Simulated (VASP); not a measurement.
## AlN: convergence with the smearing and plane-wave cutoff

A convergence test on AlN: the smearing and plane-wave cutoff. The atoms are off their equilibrium sites, so that forces can be compared too. The series runs use r2SCAN. The smearing tried: ISMEAR = -1, SIGMA = 0.01; ISMEAR = -1, SIGMA = 0.05; ISMEAR = -1, SIGMA = 0.1; ISMEAR = -1, SIGMA = 0.2; ISMEAR = -1, SIGMA = 0.5; ISMEAR = 1, SIGMA = 0.01; ISMEAR = 1, SIGMA = 0.05; ISMEAR = 1, SIGMA = 0.1; ISMEAR = 1, SIGMA = 0.2; ISMEAR = 1, SIGMA = 0.5; ISMEAR = -5. The plane-wave cutoff tried: ENCUT = 240; ENCUT = 300; ENCUT = 360; ENCUT = 400; ENCUT = 460; ENCUT = 520; ENCUT = 640; ENCUT = 800. The atoms of the start are displaced at random from the sites of a F-43m cell.

Calculated with VASP 6.6.1; r2SCAN; plane waves and PAW (Al, N).

Report form: the programs' logs are mostly left out.

## (1) Starting point

The structure is monoclinic, space group Cm (No. 8). That holds within 0.01 Å; VASP, at its tighter tolerance, finds 1 operation. Conventional cell: a = 5.350 Å, b = 3.089 Å, c = 3.089 Å, α = 90.00°, β = 125.26°, γ = 90.00°. Nearest to Al lie 4 N at 1.84 to 1.92 Å. N has 4 Al at 1.84 to 1.92 Å nearest. Farther neighbours and most contacts between anions are not listed. That group holds within 0.01 Å; judged at 0.001 Å it is P1 (No. 1).

## (2) Smearing: ISMEAR = -1, SIGMA = 0.01

With a gap, smearing should do nothing until its tail reaches across the gap. r2SCAN adds the kinetic-energy density, costs more than a GGA and is run with LASPH.

Input file INCAR:

```
SYSTEM = AlN
PREC = Accurate
ENCUT = 520
EDIFF = 1E-06
NELM = 100
ISMEAR = -1
SIGMA = 0.01
LREAL = .FALSE.
ALGO = Normal
METAGGA = R2SCAN
LASPH = .TRUE.
NBANDS = 10
LORBIT = 11
LWAVE = .FALSE.
LCHARG = .FALSE.
KPAR = 2
ISIF = 2
```

Input file POSCAR:

```
AlN
1.0
    0.0000000000      2.1839935596      2.1839935596
    2.1839935596      0.0000000000      2.1839935596
    2.1839935596      2.1839935596      0.0000000000
Al N
1 1
Direct
    0.0003530000     -0.0059770000      0.0112680000
    0.7477940000      0.7561980000      0.7419040000
```

Input file KPOINTS:

```
Automatic mesh
0
Gamma
9 9 9
0 0 0
```

PAW data sets: Al and N (PBE family, release 64).

Launch:

```
$ mpirun -np 2 vasp_std
```

Elapsed: 3 min, on 2 MPI ranks of AMD EPYC 7R43, shared host; peak memory 0.31 GiB; 5.9 min of CPU time.

The gap is read on the k-mesh alone, so it is an upper bound where the band edges lie off the mesh. The PAW data sets were made with PBE, which is usual practice but a small mismatch for other functionals.

This step gave:

```
SCF cycles                     : 12
electrons                      : 8
bands                          : 10
irreducible k-points           : 365
symmetry operations            : 1
free energy (TOTEN)            : -19.16 eV
Fermi energy                   : 6.113 eV
pressure                       : 0.2579 GPa
metallic                       : no
valence top at k               : 0, 0, 0
conduction bottom at k         : 0, 0.4444, 0.4444
least direct gap at k          : 0, 0, 0
gap on the k-mesh              : 3.992 eV
least direct gap on the k-mesh : 4.757 eV
```

The series starts at -9.5781 eV an atom and 0.26 GPa, after 12 cycles in 3 min. The entropy term T·S comes to 0.00 meV an atom in size.

## (3) Smearing: ISMEAR = -1, SIGMA = 0.05

Changes to INCAR since step 2:

```diff
@@ -6,3 +6,3 @@
 ISMEAR = -1
-SIGMA = 0.01
+SIGMA = 0.05
 LREAL = .FALSE.
```

POSCAR is that of step 2.

KPOINTS is that of step 2.

Launch:

```
$ mpirun -np 2 vasp_std
```

Wall time 2.9 min (2 MPI ranks); peak memory 0.31 GiB.

Against the run before the energy at zero width stays within 0.01 meV an atom and the pressure within 0.01 GPa, after 12 cycles in 2.9 min. The entropy term T·S comes to 0.00 meV an atom in size.

## (4) Smearing: ISMEAR = -1, SIGMA = 0.1

Changes to INCAR since step 3:

```diff
@@ -6,3 +6,3 @@
 ISMEAR = -1
-SIGMA = 0.05
+SIGMA = 0.1
 LREAL = .FALSE.
```

POSCAR is that of step 3.

KPOINTS is that of step 3.

Launch:

```
$ mpirun -np 2 vasp_std
```

Elapsed: 2.8 min, on 2 MPI ranks; peak memory 0.31 GiB.

Against the run before the energy at zero width stays within 0.01 meV an atom and the pressure within 0.01 GPa, after 12 cycles in 2.8 min. The entropy term T·S comes to 0.00 meV an atom in size.

## (5) Smearing: ISMEAR = -1, SIGMA = 0.2

Changes to INCAR since step 4:

```diff
@@ -6,3 +6,3 @@
 ISMEAR = -1
-SIGMA = 0.1
+SIGMA = 0.2
 LREAL = .FALSE.
```

POSCAR is that of step 4.

KPOINTS is that of step 4.

Launch:

```
$ mpirun -np 2 vasp_std
```

Elapsed: 3.1 min, on 2 MPI ranks; peak memory 0.32 GiB; 6.2 min of CPU time.

Against the run before the energy at zero width stays within 0.01 meV an atom and the pressure within 0.01 GPa, after 12 cycles in 3.1 min. The entropy term T·S comes to 0.01 meV an atom in size.

## (6) Smearing: ISMEAR = -1, SIGMA = 0.5

Changes to INCAR since step 5:

```diff
@@ -6,3 +6,3 @@
 ISMEAR = -1
-SIGMA = 0.2
+SIGMA = 0.5
 LREAL = .FALSE.
```

POSCAR is that of step 5.

KPOINTS is that of step 5.

Launch:

```
$ mpirun -np 2 vasp_std
```

Wall time 3.2 min (2 MPI ranks); peak memory 0.31 GiB; 6.4 min of CPU time.

Against the run before the energy at zero width moves by +3.58 meV an atom and the pressure by +0.05 GPa, after 12 cycles in 3.2 min. The entropy term T·S comes to 10.40 meV an atom in size.

## (7) Smearing: ISMEAR = 1, SIGMA = 0.01

Changes to INCAR since step 6:

```diff
@@ -5,4 +5,4 @@
 NELM = 100
-ISMEAR = -1
-SIGMA = 0.5
+ISMEAR = 1
+SIGMA = 0.01
 LREAL = .FALSE.
```

POSCAR is that of step 6.

KPOINTS is that of step 6.

Launch:

```
$ mpirun -np 2 vasp_std
```

It took 3.6 min on 2 MPI ranks; peak memory 0.31 GiB; 7.1 min of CPU time.

Methfessel-Paxton smearing is not meant for a cell with a gap.

Against the first of the series the energy at zero width stays within 0.01 meV an atom and the pressure within 0.01 GPa, after 12 cycles in 3.6 min. The entropy term T·S comes to 0.00 meV an atom in size.

## (8) Smearing: ISMEAR = 1, SIGMA = 0.05

Changes to INCAR since step 7:

```diff
@@ -6,3 +6,3 @@
 ISMEAR = 1
-SIGMA = 0.01
+SIGMA = 0.05
 LREAL = .FALSE.
```

POSCAR is that of step 7.

KPOINTS is that of step 7.

Launch:

```
$ mpirun -np 2 vasp_std
```

The job ended after 3.8 min (2 MPI ranks; peak memory 0.31 GiB; 7.5 min of CPU time).

Against the run before the energy at zero width stays within 0.01 meV an atom and the pressure within 0.01 GPa, after 12 cycles in 3.8 min. The entropy term T·S comes to 0.01 meV an atom in size.

## (9) Smearing: ISMEAR = 1, SIGMA = 0.1

Changes to INCAR since step 8:

```diff
@@ -6,3 +6,3 @@
 ISMEAR = 1
-SIGMA = 0.05
+SIGMA = 0.1
 LREAL = .FALSE.
```

POSCAR is that of step 8.

KPOINTS is that of step 8.

Launch:

```
$ mpirun -np 2 vasp_std
```

Run time: 3.7 min. Hardware: 2 MPI ranks; peak memory 0.31 GiB.

Against the run before the energy at zero width stays within 0.01 meV an atom and the pressure within 0.01 GPa, after 12 cycles in 3.7 min. The entropy term T·S comes to 0.10 meV an atom in size.

## (10) Smearing: ISMEAR = 1, SIGMA = 0.2

Changes to INCAR since step 9:

```diff
@@ -6,3 +6,3 @@
 ISMEAR = 1
-SIGMA = 0.1
+SIGMA = 0.2
 LREAL = .FALSE.
```

POSCAR is that of step 9.

KPOINTS is that of step 9.

Launch:

```
$ mpirun -np 2 vasp_std
```

The job ended after 3.9 min (2 MPI ranks; peak memory 0.31 GiB).

Against the run before the energy at zero width moves by +0.02 meV an atom while the pressure stays within 0.01 GPa, after 12 cycles in 3.9 min. The entropy term T·S comes to 0.62 meV an atom in size.

## (11) Smearing: ISMEAR = 1, SIGMA = 0.5

Changes to INCAR since step 10:

```diff
@@ -6,3 +6,3 @@
 ISMEAR = 1
-SIGMA = 0.2
+SIGMA = 0.5
 LREAL = .FALSE.
```

POSCAR is that of step 10.

KPOINTS is that of step 10.

Launch:

```
$ mpirun -np 2 vasp_std
```

The job ended after 3.7 min (2 MPI ranks; peak memory 0.32 GiB; 7.2 min of CPU time).

Against the run before the energy at zero width moves by +0.14 meV an atom and the pressure by -0.04 GPa, after 12 cycles in 3.7 min. The entropy term T·S comes to 9.88 meV an atom in size.

## (12) Smearing: ISMEAR = -5

Changes to INCAR since step 11:

```diff
@@ -5,4 +5,4 @@
 NELM = 100
-ISMEAR = 1
-SIGMA = 0.5
+ISMEAR = -5
+SIGMA = 0.05
 LREAL = .FALSE.
```

POSCAR is that of step 11.

KPOINTS is that of step 11.

Launch:

```
$ mpirun -np 2 vasp_std
```

Run time: 3.4 min. Hardware: 2 MPI ranks; peak memory 0.32 GiB.

Against the first of the series the energy at zero width stays within 0.01 meV an atom and the pressure within 0.01 GPa, after 12 cycles in 3.4 min.

## (13) The smearing series as a table

This step: convergence of r2SCAN results with the smearing; plane waves and PAW (VASP 6.6.1).

No new run; the numbers come from the runs before.

Differences are taken from the run with ISMEAR = -1, SIGMA = 0.01. Results of the series, by row:

| setting | status | energy less the reference (meV/atom) | pressure (GPa) | largest force difference (meV/Å) | gap (eV) | SCF cycles | wall time (s) |
| --- | --- | --- | --- | --- | --- | --- | --- |
| ISMEAR = -1, SIGMA = 0.01 | converged | 0 | 0.2579 | 0 | 3.992 | 12 | 178 |
| ISMEAR = -1, SIGMA = 0.05 | converged | 0 | 0.2579 | 0 | 3.992 | 12 | 173 |
| ISMEAR = -1, SIGMA = 0.1 | converged | 0 | 0.2579 | 0 | 3.992 | 12 | 168 |
| ISMEAR = -1, SIGMA = 0.2 | converged | 0.002445 | 0.2579 | 0.002 | 3.992 | 12 | 188 |
| ISMEAR = -1, SIGMA = 0.5 | converged | 3.582 | 0.3105 | 1.045 | 3.996 | 12 | 194 |
| ISMEAR = 1, SIGMA = 0.01 | converged | 2.65e-4 | 0.2579 | 0 | 3.992 | 12 | 215.1 |
| ISMEAR = 1, SIGMA = 0.05 | converged | 7.90e-4 | 0.258 | 0.087 | 3.992 | 12 | 227.1 |
| ISMEAR = 1, SIGMA = 0.1 | converged | 0.003275 | 0.2578 | 1.91 | 3.992 | 12 | 220.1 |
| ISMEAR = 1, SIGMA = 0.2 | converged | 0.02042 | 0.2571 | 5.913 | 3.993 | 12 | 236.1 |
| ISMEAR = 1, SIGMA = 0.5 | converged | 0.1618 | 0.2169 | 25.55 | 3.997 | 12 | 219.1 |
| ISMEAR = -5 | converged | 0 | 0.2579 | 0 | 3.992 | 12 | 202 |

## (14) Plane-wave cutoff: ENCUT = 240

This step: r2SCAN; plane waves and PAW (Al, N) (VASP 6.6.1).

The basis grows with ENCUT, and energy and stress both move with it.

Changes to INCAR since step 12:

```diff
@@ -2,6 +2,6 @@
 PREC = Accurate
-ENCUT = 520
+ENCUT = 240
 EDIFF = 1E-06
 NELM = 100
-ISMEAR = -5
+ISMEAR = -1
 SIGMA = 0.05
```

POSCAR is that of step 12.

KPOINTS is that of step 12.

Launch:

```
$ mpirun -np 2 vasp_std
```

It took 56 s on 2 MPI ranks; peak memory 0.19 GiB.

Numbers from this step:

```
SCF cycles                     : 14
free energy (TOTEN)            : -19.14 eV
Fermi energy                   : 6.939 eV
pressure                       : -44.85 GPa
gap on the k-mesh              : 3.879 eV
least direct gap on the k-mesh : 4.399 eV
```

The series starts at -9.5686 eV an atom and -44.85 GPa, after 14 cycles in 56 s.

## (15) Plane-wave cutoff: ENCUT = 300

Changes to INCAR since step 14:

```diff
@@ -2,3 +2,3 @@
 PREC = Accurate
-ENCUT = 240
+ENCUT = 300
 EDIFF = 1E-06
```

POSCAR is that of step 14.

KPOINTS is that of step 14.

Launch:

```
$ mpirun -np 2 vasp_std
```

The job ended after 86 s (2 MPI ranks; peak memory 0.21 GiB; 2.8 min of CPU time).

Against the run before the energy moves by +27.73 meV an atom and the pressure by +24.42 GPa, after 14 cycles in 86 s.

## (16) Plane-wave cutoff: ENCUT = 360

Changes to INCAR since step 15:

```diff
@@ -2,3 +2,3 @@
 PREC = Accurate
-ENCUT = 300
+ENCUT = 360
 EDIFF = 1E-06
```

POSCAR is that of step 15.

KPOINTS is that of step 15.

Launch:

```
$ mpirun -np 2 vasp_std
```

Run time: 98 s. Hardware: 2 MPI ranks; peak memory 0.23 GiB.

Against the run before the energy moves by -9.24 meV an atom and the pressure by +12.01 GPa, after 12 cycles in 98 s.

## (17) Plane-wave cutoff: ENCUT = 400

Changes to INCAR since step 16:

```diff
@@ -2,3 +2,3 @@
 PREC = Accurate
-ENCUT = 360
+ENCUT = 400
 EDIFF = 1E-06
```

POSCAR is that of step 16.

KPOINTS is that of step 16.

Launch:

```
$ mpirun -np 2 vasp_std
```

Wall time 96 s (2 MPI ranks); peak memory 0.24 GiB.

Against the run before the energy moves by -16.28 meV an atom and the pressure by +4.53 GPa, after 12 cycles in 96 s.

## (18) Plane-wave cutoff: ENCUT = 460

Changes to INCAR since step 17:

```diff
@@ -2,3 +2,3 @@
 PREC = Accurate
-ENCUT = 400
+ENCUT = 460
 EDIFF = 1E-06
```

POSCAR is that of step 17.

KPOINTS is that of step 17.

Launch:

```
$ mpirun -np 2 vasp_std
```

Run time: 2.5 min. Hardware: 2 MPI ranks; peak memory 0.29 GiB; 5 min of CPU time.

Against the run before the energy moves by -10.49 meV an atom and the pressure by +3.30 GPa, after 12 cycles in 2.5 min.

## (19) Plane-wave cutoff: ENCUT = 520

Changes to INCAR since step 18:

```diff
@@ -2,3 +2,3 @@
 PREC = Accurate
-ENCUT = 460
+ENCUT = 520
 EDIFF = 1E-06
```

POSCAR is that of step 18.

KPOINTS is that of step 18.

Launch:

```
$ mpirun -np 2 vasp_std
```

Run time: 2.6 min. Hardware: 2 MPI ranks; peak memory 0.3 GiB.

Against the run before the energy moves by -1.26 meV an atom and the pressure by +0.85 GPa, after 12 cycles in 2.6 min.

## (20) Plane-wave cutoff: ENCUT = 640

Changes to INCAR since step 19:

```diff
@@ -2,3 +2,3 @@
 PREC = Accurate
-ENCUT = 520
+ENCUT = 640
 EDIFF = 1E-06
```

POSCAR is that of step 19.

KPOINTS is that of step 19.

Launch:

```
$ mpirun -np 2 vasp_std
```

The job ended after 4.2 min (2 MPI ranks; peak memory 0.39 GiB).

Against the run before the energy moves by +0.39 meV an atom and the pressure by +0.05 GPa, after 12 cycles in 4.2 min.

## (21) Plane-wave cutoff: ENCUT = 800

Changes to INCAR since step 20:

```diff
@@ -2,3 +2,3 @@
 PREC = Accurate
-ENCUT = 640
+ENCUT = 800
 EDIFF = 1E-06
```

POSCAR is that of step 20.

KPOINTS is that of step 20.

Launch:

```
$ mpirun -np 2 vasp_std
```

Wall time 4.7 min (2 MPI ranks); peak memory 0.47 GiB; 9.3 min of CPU time.

Against the run before the energy moves by +1.06 meV an atom and the pressure by +0.09 GPa, after 14 cycles in 4.7 min.

## (22) The plane-wave cutoff series as a table

This step: convergence of r2SCAN results with the cutoff; plane waves and PAW (VASP 6.6.1).

This step runs nothing: it gathers the runs above.

Differences are taken from the run with ENCUT = 800. Results of the series, by row:

| setting | status | energy less the reference (meV/atom) | pressure (GPa) | largest force difference (meV/Å) | gap (eV) | SCF cycles | wall time (s) |
| --- | --- | --- | --- | --- | --- | --- | --- |
| ENCUT = 240 | converged | 8.102 | -44.85 | 44.45 | 3.879 | 14 | 56 |
| ENCUT = 300 | converged | 35.83 | -20.43 | 2.324 | 3.991 | 14 | 86 |
| ENCUT = 360 | converged | 26.59 | -8.42 | 1.914 | 4 | 12 | 98 |
| ENCUT = 400 | converged | 10.31 | -3.893 | 4.556 | 3.973 | 12 | 96 |
| ENCUT = 460 | converged | -0.1859 | -0.5885 | 2.078 | 3.99 | 12 | 152 |
| ENCUT = 520 | converged | -1.448 | 0.2579 | 3.07 | 3.992 | 12 | 156 |
| ENCUT = 640 | converged | -1.063 | 0.3048 | 0.045 | 3.992 | 12 | 249.1 |
| ENCUT = 800 | converged | 0 | 0.3931 | 0 | 3.993 | 14 | 281.1 |

## (23) Outcome

```
spread of the pressure over the smearing                                          : 0.0936 GPa
spread of the energy over the smearing                                            : 3.58 meV/atom
plane-wave cutoff from which the energy stays within 10 meV/atom of the reference : ENCUT = 460
plane-wave cutoff from which the energy stays within 1 meV/atom of the reference  : none before the reference itself
plane-wave cutoff from which the pressure stays within 0.2 GPa of the reference   : ENCUT = 520
spread of the pressure over the plane-wave cutoff                                 : 45.2 GPa
spread of the energy over the plane-wave cutoff                                   : 37.3 meV/atom
```

The usual rule keeps the entropy term T·S under 1 meV an atom, which holds up to a width of 0.2 eV for Fermi-Dirac and 0.2 eV for first-order Methfessel-Paxton. Farthest in energy from the narrowest smearing lies ISMEAR = -1, SIGMA = 0.5 (+3.6 meV an atom, +0.05 GPa, 1.0 meV/Å in forces). Methfessel-Paxton smearing is made for metals and can give negative occupations at band edges. No run before the reference (ENCUT = 800) settles within 1 meV an atom of it; the nearest step is off by -1.1 meV an atom, -0.09 GPa. The pressure holds within 0.2 GPa from ENCUT = 520 on. These cutoffs are 0.6 to 2 times the default of the data sets, about 400 eV; at the default the run is off by +10.3 meV an atom, -4.29 GPa, 4.6 meV/Å in forces, and at 1.3 times by -1.4 meV an atom, -0.14 GPa, 3.1 meV/Å in forces. Energy differences between like cells converge faster than these totals. Differences are taken from the run with ENCUT = 800, which is itself not the exact limit. The runs at ENCUT = 240; ENCUT = 300; ENCUT = 360; ENCUT = 400 are over 30 meV an atom or 2 GPa off and describe the material poorly.

[Lines on the potential files, build, host, timing and source positions are cut from VASP's logs without a mark.]

[Logs are printed without paths, hosts, clocks, repeated set-up lines and the standing remarks that a program may print on its own settings, such as how far it seeks lower states.]

[Hosts, paths, dates, database ids (printed as entryN), source tags and the programs' standing remarks are cut or masked in the printed files.]

[A measured line is paired with the nearest computed mode of its activity, which favours agreement.]

[In band tables of VASP the shares of atoms and orbitals are scaled to a sum of 1 inside the atoms' spheres.]
